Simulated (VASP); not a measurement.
# VIr3 (Pm-3m) in VASP: further runs

Runs on VIr3. Level: PBEsol. Tasks: single point.

Program: VASP 6.6.1. These are calculated values, not measurements. Logs are shortened: lines on timing, memory, paths and dates and some standing lists are left out, and cuts for length are marked.

**1. The cell of the first run**

It takes space group Pm-3m (No. 221, cubic). Conventional cell: a = 3.832 Å, b = 3.832 Å, c = 3.832 Å, α = 90.00°, β = 90.00°, γ = 90.00°. Within 3.6 Å of V (site symmetry m-3m) lie 12 Ir at 2.71 Å. Ir (site symmetry 4/mmm) has 4 V at 2.71 Å and 8 Ir at 2.71 Å within 3.6 Å.

**2. Single point, PBEsol (14.06 Å³/atom)**

INCAR

```
SYSTEM = VIr3
PREC     = Accurate       ! precision mode
ENCUT    = 520            ! plane-wave cutoff, eV
EDIFF    = 1E-6           ! SCF threshold, eV
ISMEAR   = 0              ! smearing method
SIGMA    = 0.1            ! smearing width, eV
LREAL    = .FALSE.        ! projectors in reciprocal space
LASPH    = .TRUE.         ! aspherical terms in the spheres
NELM     = 80             ! most SCF steps
ALGO     = Fast           ! electronic algorithm
ISIF     = 2              ! what is computed and relaxed
LWAVE    = .FALSE.        ! write WAVECAR
LCHARG   = .TRUE.         ! write CHGCAR
GGA      = PS             ! functional
LELF     = .TRUE.         ! ELF
LVHAR    = .TRUE.       
NBANDS   = 28             ! bands
```

KPOINTS

```
Automatic mesh
0
G
  12 12 12
  0 0 0
```

POSCAR

```
VIr3
1.0
    3.8317242310      0.0000000000      0.0000000000
    0.0000000000      3.8317242310      0.0000000000
    0.0000000000      0.0000000000      3.8317242310
V Ir
1 3
Direct
    0.0000000000      0.0000000000      0.0000000000
    0.0000000000      0.5000000000      0.5000000000
    0.5000000000      0.0000000000      0.5000000000
    0.5000000000      0.5000000000      0.0000000000
```

Potentials or basis: VASP PAW PBE potentials, release 64 (V_sv, Ir).

Command:

```bash
$ cat potpaw_PBE.64/V_sv/POTCAR potpaw_PBE.64/Ir/POTCAR > POTCAR
$ mpirun -np 1 vasp_std > vasp.out
```

OUTCAR:

```text
SYSTEM = VIr3
   PREC = Accurate
   ENCUT = 520
   EDIFF = 1E-6
   ISMEAR = 0
   LREAL = .FALSE.
   LASPH = .TRUE.
   NELM = 80
   ISIF = 2
   GGA = PS

 ion  position               nearest neighbor table
   1  0.000  0.000  0.000-   2 2.71   3 2.71   4 2.71   2 2.71   3 2.71   2 2.71   4 2.71   2 2.71
                             3 2.71   4 2.71   3 2.71   4 2.71
   2  0.000  0.500  0.500-   1 2.71   3 2.71   4 2.71   1 2.71   4 2.71   1 2.71   3 2.71   1 2.71
                             3 2.71   4 2.71   4 2.71   3 2.71
   3  0.500  0.000  0.500-   1 2.71   2 2.71   4 2.71   1 2.71   4 2.71   2 2.71   4 2.71   4 2.71
                             1 2.71   2 2.71   1 2.71   2 2.71
   4  0.500  0.500  0.000-   1 2.71   2 2.71   3 2.71   2 2.71   3 2.71   1 2.71   3 2.71   3 2.71
                             1 2.71   2 2.71   2 2.71   1 2.71

  LATTYP: Found a simple cubic cell.
 ALAT       =     3.8317242310

  Lattice vectors:

 A1 = (   3.8317242310,   0.0000000000,   0.0000000000)
 A2 = (   0.0000000000,   3.8317242310,   0.0000000000)
 A3 = (   0.0000000000,   0.0000000000,   3.8317242310)

Analysis of symmetry for initial positions (statically):
=====================================================================
 Subroutine PRICEL returns:
 Original cell was already a primitive cell.

 Routine SETGRP: Setting up the symmetry group for a
 simple cubic supercell.

 Subroutine GETGRP returns: Found 48 space group operations
 (whereof 48 operations were pure point group operations)
 out of a pool of 48 trial point group operations.

The static configuration has the point symmetry O_h .

Analysis of symmetry for dynamics (positions and initial velocities):
=====================================================================
 Subroutine PRICEL returns:
 Original cell was already a primitive cell.

 Routine SETGRP: Setting up the symmetry group for a
 simple cubic supercell.

 Subroutine GETGRP returns: Found 48 space group operations
 (whereof 48 operations were pure point group operations)
 out of a pool of 48 trial point group operations.

The dynamic configuration has the point symmetry O_h .

 Subroutine INISYM returns: Found 48 space group operations
 (whereof 48 operations are pure point group operations),
 and found     1 'primitive' translations

----------------------------------------------------------------------------------------

                                     Primitive cell

  volume of cell :      56.2578

  direct lattice vectors                    reciprocal lattice vectors
     3.831724231  0.000000000  0.000000000     0.260979115  0.000000000  0.000000000
     0.000000000  3.831724231  0.000000000     0.000000000  0.260979115  0.000000000
     0.000000000  0.000000000  3.831724231     0.000000000  0.000000000  0.260979115

  length of vectors
     3.831724231  3.831724231  3.831724231     0.260979115  0.260979115  0.260979115

  position of ions in fractional coordinates (direct lattice)
     0.000000000  0.000000000  0.000000000
     0.000000000  0.500000000  0.500000000
     0.500000000  0.000000000  0.500000000
     0.500000000  0.500000000  0.000000000

  ion indices of the primitive-cell ions
   primitive index   ion index
                 1           1
                 2           2
                 3           3
                 4           4

----------------------------------------------------------------------------------------

 KPOINTS: Automatic mesh

Automatic generation of k-mesh.
 Grid dimensions read from file:
 generate k-points for:   12   12   12

 Generating k-lattice:

  Cartesian coordinates                     Fractional coordinates (reciprocal lattice)
     0.021748260  0.000000000  0.000000000     0.083333333  0.000000000  0.000000000
     0.000000000  0.021748260  0.000000000     0.000000000  0.083333333  0.000000000
     0.000000000  0.000000000  0.021748260     0.000000000  0.000000000  0.083333333

  Length of vectors
     0.021748260  0.021748260  0.021748260

  Shift w.r.t. Gamma in fractional coordinates (k-lattice)
     0.000000000  0.000000000  0.000000000

 Subroutine IBZKPT returns following result:
 ===========================================

 Found     84 irreducible k-points:

 Following reciprocal coordinates:
            Coordinates               Weight
  0.000000  0.000000  0.000000      1.000000
  0.083333  0.000000  0.000000      6.000000
  0.166667  0.000000  0.000000      6.000000
  0.250000  0.000000  0.000000      6.000000
  0.333333  0.000000  0.000000      6.000000
  0.416667  0.000000  0.000000      6.000000
[... 16 lines left out ...]
  0.333333  0.333333  0.000000     12.000000
  0.416667  0.333333  0.000000     24.000000
 [... further k-points ...]
   k-points           NKPTS =     84   k-points in BZ     NKDIM =     84   number of bands    NBANDS=     28
   number of dos      NEDOS =    301   number of ions     NIONS =      4
   total plane-waves  NPLWV =  21952
   dimension x,y,z NGX =    28 NGY =   28 NGZ =   28
   dimension x,y,z NGXF=    56 NGYF=   56 NGZF=   56
   ions per type =               1   3
   NGX,Y,Z   is equivalent  to a cutoff of  12.15, 12.15, 12.15 a.u.
   NGXF,Y,Z  is equivalent  to a cutoff of  24.30, 24.30, 24.30 a.u.
 SYSTEM =  VIr3
   PREC   = accura    normal or accurate (medium, high low for compatibility)
   ISTART =      0    job   : 0-new  1-cont  2-samecut
   ICHARG =      2    charge: 1-file 2-atom 10-const
   ISPIN  =      1    spin polarized calculation?
   LNONCOLLINEAR =      F non collinear calculations
   LSORBIT =      F    spin-orbit coupling
   LASPH  =      T    aspherical Exc in radial PAW
   ENCUT  =  520.0 eV  38.22 Ry    6.18 a.u.   7.12  7.12  7.12*2*pi/ulx,y,z
   NELM   =     80;   NELMIN=  2; NELMDL= -5     # of ELM steps
   EDIFF  = 0.1E-05   stopping-criterion for ELM
   LREAL  =      F    real-space projection
   EDIFFG = 0.1E-04   stopping-criterion for IOM
   NSW    =      0    number of steps for IOM
   IBRION =     -1    ionic relax: 0-MD 1-quasi-New 2-CG
   NFREE  =      0    steps in history (QN), initial steepest desc. (CG)
   ISIF   =      2    stress and relaxation
   ISYM   =      2    0-nonsym 1-usesym 2-fastsym
   POTIM  = 0.5000    time-step for ionic-motion
   TEBEG  =    0.0;   TEEND  =   0.0 temperature during run
   PSTRESS=    0.0 pullay stress
   NELECT =      40.0000    total number of electrons
   NUPDOWN=      -1.0000    fix difference up-down
   EMIN   =  10.00;   EMAX   =-10.00  energy-range for DOS
   EFERMI =   0.00;   METHOD = LEGACY
   ISMEAR =     0;   SIGMA  =   0.10  broadening in eV -4-tet -1-fermi 0-gaus
   EFERMI_NEDOS =   21; number of points for ismear=-14 and -15
   IALGO  =     68    algorithm
   IMIX   =      4    mixing-type and parameters
     AMIX     =   0.40;   BMIX     =  1.00
     AMIX_MAG =   1.60;   BMIX_MAG =  1.00
  volume/ion in A,a.u.               =      14.06        94.91
  Fermi-wavevector in a.u.,A,eV,Ry     =   1.461169  2.761210 29.048658  2.135016
  Thomas-Fermi vector in A             =   2.577533
   LORBIT       =      0    0 simple, 1 ext, 2 COOP (PROOUT), +10 PAW based schemes
   GGA     = PS    functional components
   LHFCALC =     F    Hartree Fock is set to
   AEXX    =    0.0000 exact exchange contribution
   IVDW    =     0    specifies the selected vdW correction
   LEPSILON=     F    determine dielectric tensor
   LRPA    =     F    only Hartree local field effects (RPA)
 non-spin polarized calculation
 RMM-DIIS sequential band-by-band and
 Gauss-broadening in eV      SIGMA  =   0.10
  energy-cutoff  :      520.00
  volume of cell :       56.26
 maximum number of plane-waves:      1568
   NGX = 15   NGY = 15   NGZ = 15

 number of electron      39.9999986 magnetization

 Free energy of the ion-electron system (eV)
  ---------------------------------------------------
  ext. energy  EPLUGINS =         0.00000000
  ---------------------------------------------------
  free energy    TOTEN  =       -41.04846835 eV

  energy without entropy =      -41.03939552  energy(sigma->0) =      -41.04393193

 E-fermi :   9.9427     XC(G=0): -13.8221

 val. band max:        9.9362974142   @ k =   0.3333   0.3333   0.0000
 cond. band min:       9.9541204910   @ k =   0.4167   0.4167   0.1667
 fundamental gap:      0.0178230768
 Fermi energy:         9.9427225412

 k-point     1 :       0.0000    0.0000    0.0000
  band No.  band energies     occupation
      1     -54.7506      2.00000
      2     -28.6770      2.00000
      3     -28.6770      2.00000
      4     -28.6770      2.00000
      5      -0.2072      2.00000
      6       2.6555      2.00000
[... 20 lines left out ...]
     27      12.1855      0.00000
     28      12.1855      0.00000

 k-point     2 :       0.0833    0.0000    0.0000
  band No.  band energies     occupation
      1     -54.7505      2.00000
      2     -28.6783      2.00000
      3     -28.6773      2.00000
      4     -28.6773      2.00000
      5      -0.1079      2.00000
      6       2.7239      2.00000
[... 20 lines left out ...]
     27      13.2649      0.00000
     28      13.2649      0.00000

 k-point     3 :       0.1667    0.0000    0.0000
  band No.  band energies     occupation
      1     -54.7502      2.00000
      2     -28.6818      2.00000
      3     -28.6780      2.00000
      4     -28.6780      2.00000
      5       0.1840      2.00000
      6       2.9194      2.00000
[... 20 lines left out ...]
     27      14.4779      0.00000
     28      14.4779      0.00000

 k-point     4 :       0.2500    0.0000    0.0000
  band No.  band energies     occupation
      1     -54.7499      2.00000
      2     -28.6867      2.00000
      3     -28.6790      2.00000
      4     -28.6790      2.00000
      5       0.6477      2.00000
      6       3.2063      2.00000
[... 20 lines left out ...]
     27      15.6970      0.00000
     28      15.6970      0.00000

 k-point     5 :       0.3333    0.0000    0.0000
  band No.  band energies     occupation
      1     -54.7495      2.00000
      2     -28.6915      2.00000
      3     -28.6799      2.00000
      4     -28.6799      2.00000
      5       1.2372      2.00000
      6       3.4620      2.00000
[... 20 lines left out ...]
     27      16.8900      0.00000
     28      16.8900      0.00000

 k-point     6 :       0.4167    0.0000    0.0000
  band No.  band energies     occupation
      1     -54.7493      2.00000
      2     -28.6950      2.00000
      3     -28.6807      2.00000
      4     -28.6807      2.00000
      5       1.8434      2.00000
      6       3.4626      2.00000
[... 463 lines left out ...]
      5       2.5166      2.00000
      6       3.9537      2.00000
[... 20 lines left out ...]
     27      14.7621      0.00000
     28      16.1354      0.00000

 k-point    22 :       0.5000    0.2500    0.0000
  band No.  band energies     occupation
      1     -54.7490      2.00000
      2     -28.6934      2.00000
      3     -28.6857      2.00000
      4     -28.6828      2.00000
      5       2.8685      2.00000
      6       3.7352      2.00000
[... 20 lines left out ...]
     27      15.0246      0.00000
     28      15.9467      0.00000

 k-point    23 :       0.3333    0.3333    0.0000
  band No.  band energies     occupation
      1     -54.7490      2.00000
      2     -28.6907      2.00000
      3     -28.6871      2.00000
      4     -28.6827      2.00000
      5       2.4257      2.00000
      6       4.3791      2.00000
[... 20 lines left out ...]
     27      13.3460      0.00000
     28      15.7904      0.00000

 k-point    24 :       0.4167    0.3333    0.0000
  band No.  band energies     occupation
      1     -54.7489      2.00000
      2     -28.6915      2.00000
      3     -28.6880      2.00000
      4     -28.6834      2.00000
      5       2.9621      2.00000
      6       4.1862      2.00000
[... 20 lines left out ...]
     27      13.9353      0.00000
     28      15.2382      0.00000

 [... further k-points ...]

------------------------ aborting loop because EDIFF is reached ----------------------------------------

  FORCE on cell =-STRESS in cart. coord.  units (eV):
  Direction    XX          YY          ZZ          XY          YZ          ZX
  --------------------------------------------------------------------------------------
  -------------------------------------------------------------------------------------
  Total       -3.2458313     -3.2458313     -3.2458313      0.0000000     -0.0000000     -0.0000000
  in kB      -92.4386905    -92.4386905    -92.4386905      0.0000000     -0.0000000     -0.0000000
  external PRESSURE =     -92.4386905 kB  Pullay stress =       0.0000000 kB

 VOLUME and BASIS-vectors are now :
 -----------------------------------------------------------------------------
  energy-cutoff  :      520.00
  volume of cell :       56.26
      direct lattice vectors                 reciprocal lattice vectors
     3.831724231  0.000000000  0.000000000     0.260979115  0.000000000  0.000000000
     0.000000000  3.831724231  0.000000000     0.000000000  0.260979115  0.000000000
     0.000000000  0.000000000  3.831724231     0.000000000  0.000000000  0.260979115

 POSITION                                       TOTAL-FORCE (eV/Angst)
 -----------------------------------------------------------------------------------
      0.00000      0.00000      0.00000         0.000000      0.000000      0.000000
      0.00000      1.91586      1.91586         0.000000      0.000000      0.000000
      1.91586      0.00000      1.91586         0.000000      0.000000      0.000000
      1.91586      1.91586      0.00000         0.000000      0.000000      0.000000
 -----------------------------------------------------------------------------------
    total drift:                                0.000000      0.000000      0.000000

  FREE ENERGIE OF THE ION-ELECTRON SYSTEM (eV)
  ---------------------------------------------------
  free  energy   TOTEN  =       -41.0484683465 eV

  energy  without entropy=      -41.0393955209  energy(sigma->0) =      -41.04393193
```

It took 95 s on 1 thread of AMD EPYC 7R13 (Zen 3), shared host; peak memory 0.21 GiB.

What came out:

| Property | Result |
| --- | --- |
| Free energy | -41.0485 eV |
| Pressure | -9.2 GPa |
| Band gap on the k mesh | zero (bands 20 and 21 overlap by 2.76 eV) |

Caveat: the cell stands under tension; the PAW data sets were made with another functional, which shifts forces and pressure a little; spin-orbit coupling is left out, which moves the levels of the heavy elements.

[end of part 1 of 2]

The gap in the log of VASP goes by the Fermi energy; the results here count the filled bands.